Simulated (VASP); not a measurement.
# CaMg2 (P-62m) in VASP: a series of runs, part 2 of 2

VASP 6.6.1. The steps go on from the part before.

## 3. Single point, PBEsol

This run uses another cell than the first one, of 26.50 Å³/atom, 1.045 times its volume.

File INCAR:

```
SYSTEM = CaMg2
PREC = Accurate
ENCUT = 520
EDIFF = 1E-7
ISMEAR = -1
SIGMA = 0.15
LREAL = .False.
LASPH = .True.
NELM = 80
ALGO = Normal
ISIF = 2
LWAVE = .False.
LCHARG = .True.
GGA = PS
LELF = .True.
LVHAR = .True.
NBANDS = 23
```

File KPOINTS:

```
Automatic mesh
0
Gamma
  5 5 4
  0 0 0
```

File POSCAR:

```
CaMg2
1.0
    5.8399621268      0.0000000000      0.0000000000
   -2.9199810634      5.0575552649      0.0000000000
    0.0000000000      0.0000000000      5.3830865805
Ca Mg
2 4
Direct
    0.3333333333      0.6666666667      0.5000000000
    0.6666666667      0.3333333333      0.5000000000
    0.6915410000      0.0000000000      0.0000000000
    0.0000000000      0.6915410000      0.0000000000
    0.3084590000      0.3084590000      0.0000000000
    0.0000000000      0.0000000000      0.5000000000
```

Potentials or basis: VASP PAW PBE potentials, release 64 (Ca_sv, Mg).

The run is started by

```sh
cat potpaw_PBE.64/Ca_sv/POTCAR potpaw_PBE.64/Mg/POTCAR > POTCAR
mpirun -np 1 vasp_std > vasp.out
```

OUTCAR:

```text
SYSTEM = CaMg2
   PREC = Accurate
   ENCUT = 520
   EDIFF = 1E-7
   ISMEAR = -1
   LREAL = .False.
   LASPH = .True.
   NELM = 80
   ISIF = 2
   GGA = PS

 ion  position               nearest neighbor table
   1  0.333  0.667  0.500-   5 3.37   5 3.37   3 3.37   3 3.37   4 3.37   4 3.37   6 3.37   6 3.37
                             6 3.37
   2  0.667  0.333  0.500-   4 3.37   4 3.37   3 3.37   3 3.37   5 3.37   5 3.37   6 3.37   6 3.37
                             6 3.37
   3  0.692  0.000  0.000-   5 3.12   4 3.12   6 3.24   6 3.24   2 3.37   2 3.37   1 3.37   1 3.37
                             4 3.50   5 3.50   5 3.50   4 3.50
   4  0.000  0.692  0.000-   5 3.12   3 3.12   6 3.24   6 3.24   2 3.37   2 3.37   1 3.37   1 3.37
                             3 3.50   5 3.50   5 3.50   3 3.50
   5  0.308  0.308  0.000-   4 3.12   3 3.12   6 3.24   6 3.24   1 3.37   1 3.37   2 3.37   2 3.37
                             3 3.50   4 3.50   4 3.50   3 3.50
   6  0.000  0.000  0.500-   4 3.24   5 3.24   4 3.24   5 3.24   3 3.24   3 3.24   1 3.37   2 3.37
                             2 3.37   1 3.37   2 3.37   1 3.37

  LATTYP: Found a hexagonal cell.
 ALAT       =     5.8399621268
 C/A-ratio  =     0.9217673786

  Lattice vectors:

 A1 = (   5.8399621268,   0.0000000000,   0.0000000000)
 A2 = (  -2.9199810634,   5.0575552649,   0.0000000000)
 A3 = (   0.0000000000,   0.0000000000,   5.3830865805)

Analysis of symmetry for initial positions (statically):
=====================================================================
 Subroutine PRICEL returns:
 Original cell was already a primitive cell.

 Routine SETGRP: Setting up the symmetry group for a
 hexagonal supercell.

 Subroutine GETGRP returns: Found 12 space group operations
 (whereof 12 operations were pure point group operations)
 out of a pool of 24 trial point group operations.

The static configuration has the point symmetry D_3h.

[... 131 lines left out ...]
  volume/ion in A,a.u.               =      26.50       178.82
  Fermi-wavevector in a.u.,A,eV,Ry     =   0.917628  1.734066 11.456674  0.842042
  Thomas-Fermi vector in A             =   2.042619
   LORBIT       =      0    0 simple, 1 ext, 2 COOP (PROOUT), +10 PAW based schemes
   GGA     = PS    functional components
   LHFCALC =     F    Hartree Fock is set to
   AEXX    =    0.0000 exact exchange contribution
   IVDW    =     0    specifies the selected vdW correction
   LEPSILON=     F    determine dielectric tensor
   LRPA    =     F    only Hartree local field effects (RPA)
 non-spin polarized calculation
  energy-cutoff  :      520.00
  volume of cell :      158.99
 maximum number of plane-waves:      4308
 NGX is ok and might be reduce to    48
   NGX = 21   NGY = 21   NGZ = 21

 number of electron      28.0000001 magnetization

 Free energy of the ion-electron system (eV)
  ---------------------------------------------------
  ext. energy  EPLUGINS =         0.00000000
  ---------------------------------------------------
  free energy    TOTEN  =       -11.21608290 eV

  energy without entropy =      -10.93787444  energy(sigma->0) =      -11.07697867

 E-fermi :   2.6124     XC(G=0):  -8.5486

 val. band max:        2.5790449141   @ k =   0.2000   0.0000   0.2500
 cond. band min:       2.6208066193   @ k =   0.0000   0.0000   0.0000
 fundamental gap:      0.0417617053
 Fermi energy:         2.6124484588

 k-point     1 :       0.0000    0.0000    0.0000
  band No.  band energies     occupation
      1     -38.5669      2.00000
      2     -38.5196      2.00000
      3     -19.7908      2.00000
      4     -19.7908      2.00000
      5     -19.6735      2.00000
      6     -19.6154      2.00000
[... 379 lines left out ...]
     22       5.2133      0.00000
     23       6.2301      0.00000

------------------------ aborting loop because EDIFF is reached ----------------------------------------

  FORCE on cell =-STRESS in cart. coord.  units (eV):
  Direction    XX          YY          ZZ          XY          YZ          ZX
  --------------------------------------------------------------------------------------
  -------------------------------------------------------------------------------------
  Total        1.9135132      1.9135129      0.9674471      0.0000000      0.0000000      0.0000000
  in kB       19.2823519     19.2823496      9.7489039      0.0000000      0.0000000      0.0000000
  external PRESSURE =      16.1045351 kB  Pullay stress =       0.0000000 kB

 VOLUME and BASIS-vectors are now :
 -----------------------------------------------------------------------------
  energy-cutoff  :      520.00
  volume of cell :      158.99
      direct lattice vectors                 reciprocal lattice vectors
     5.839962127  0.000000000  0.000000000     0.171233987  0.098861994  0.000000000
    -2.919981063  5.057555265  0.000000000     0.000000000  0.197723989  0.000000000
     0.000000000  0.000000000  5.383086580     0.000000000  0.000000000  0.185767029

 POSITION                                       TOTAL-FORCE (eV/Angst)
 -----------------------------------------------------------------------------------
     -0.00000      3.37170      2.69154         0.000000     -0.000000      0.000000
      2.91998      1.68585      2.69154         0.000000     -0.000000      0.000000
      4.03857      0.00000      0.00000        -0.069816     -0.000000      0.000000
     -2.01929      3.49751      0.00000         0.034908     -0.060463      0.000000
      0.90069      1.56005      0.00000         0.034908      0.060463     -0.000000
      0.00000      0.00000      2.69154         0.000000     -0.000000      0.000000
 -----------------------------------------------------------------------------------
    total drift:                                0.000000      0.000000     -0.000000

  FREE ENERGIE OF THE ION-ELECTRON SYSTEM (eV)
  ---------------------------------------------------
  free  energy   TOTEN  =       -11.2160828989 eV

  energy  without entropy=      -10.9378744402  energy(sigma->0) =      -11.07697867
```

Wall time 49 s (1 thread of Intel Xeon 6975P-C (Granite Rapids), shared host); peak memory 0.3 GiB.

What came out:

| Property | Result |
| --- | --- |
| Free energy | -11.2161 eV |
| Pressure | 1.6 GPa |
| Largest force | 0.070 eV/Å |
| Band gap on the k mesh | none (metal or under the smearing width) |

Forces on the atoms (eV/Å):
```
Ca   0.000  0.000  0.000
Ca   0.000  0.000  0.000
Mg  -0.070  0.000  0.000
Mg   0.035 -0.060  0.000
Mg   0.035  0.060  0.000
Mg   0.000  0.000  0.000
```

Caveat: the PAW data sets were made with another functional, which shifts forces and pressure a little.

## 4. Single point, PBEsol

This run uses another cell than the first one, of 27.65 Å³/atom, 1.091 times its volume.

File INCAR:

```
SYSTEM = CaMg2
PREC     = Accurate       ! precision mode
ENCUT    = 520            ! plane-wave cutoff, eV
EDIFF    = 1E-6           ! SCF threshold, eV
ISMEAR   = -1             ! smearing method
SIGMA    = 0.15           ! smearing width, eV
LREAL    = .False.        ! projectors in reciprocal space
LASPH    = .True.         ! aspherical terms in the spheres
NELM     = 80             ! most SCF steps
ALGO     = Normal         ! electronic algorithm
ISIF     = 2              ! what is computed and relaxed
LWAVE    = .False.        ! write WAVECAR
LCHARG   = .True.         ! write CHGCAR
GGA      = PS             ! functional
LELF     = .True.         ! ELF
LVHAR    = .True.       
NBANDS   = 23             ! bands
```

KPOINTS is that of step 3.

Edit POSCAR of step 3 so:

```diff
@@ -2,5 +2,5 @@
 1.0
-    5.8399621268      0.0000000000      0.0000000000
-   -2.9199810634      5.0575552649      0.0000000000
-    0.0000000000      0.0000000000      5.3830865805
+    5.9234014303      0.0000000000      0.0000000000
+   -2.9617007152      5.1298158172      0.0000000000
+    0.0000000000      0.0000000000      5.4599982086
 Ca Mg
```

The run is started by

```sh
cat potpaw_PBE.64/Ca_sv/POTCAR potpaw_PBE.64/Mg/POTCAR > POTCAR
mpirun -np 1 vasp_std > vasp.out
```

Run time: 50 s. Hardware: 1 thread of Intel Xeon 6975P-C (Granite Rapids), shared host; peak memory 0.31 GiB.

Results (log left out):

| Property | Result |
| --- | --- |
| Free energy | -11.2570 eV |
| Pressure | 0.3 GPa |
| Largest force | 0.051 eV/Å |
| Band gap on the k mesh | none (metal or under the smearing width) |

Forces on the atoms (eV/Å):
```
Ca   0.000  0.000  0.000
Ca   0.000  0.000  0.000
Mg  -0.051  0.000  0.000
Mg   0.026 -0.044  0.000
Mg   0.026  0.044  0.000
Mg   0.000  0.000  0.000
```

Stress tensor (GPa, compression positive):
```
 0.60  0.00  0.00
 0.00  0.60  0.00
 0.00  0.00 -0.33
```

Levels at points of the mesh, in eV from the Fermi level:
```tsv
k point	band 12	band 13	band 14	band 15	band 16	band 17
(0.00, 0.00, 0.00)	-0.94	-0.86	-0.16	-0.01	-0.01	0.02
(0.00, 0.00, 0.50)	-0.19	-0.14	-0.14	0.10	0.35	0.35
```

Caveat: the PAW data sets were made with another functional, which shifts forces and pressure a little.

## 5. Overview

| cell | gap on the mesh (eV) | pressure (GPa) | largest force (eV/Å) |
| --- | --- | --- | --- |
| P-62m, 25.35 Å³/atom | none | 3.2 | 0.09 |
| P-62m, 26.5 Å³/atom | none | 1.6 | 0.07 |
| P-62m, 27.65 Å³/atom | none | 0.3 | 0.05 |

Alike in all rows: task single point; level PBEsol; potentials or basis VASP PAW PBE potentials, release 64 (Ca_sv, Mg); no spin polarisation; k mesh 5 × 5 × 4; cutoff (eV) 520; smearing fermi-dirac 0.15 eV.

Every run on the cell as given and a fine mesh finds a metal.

Caveats: the PAW data sets were made with another functional, which shifts forces and pressure a little.

Absolute energies hang on the potentials; compare differences alone.
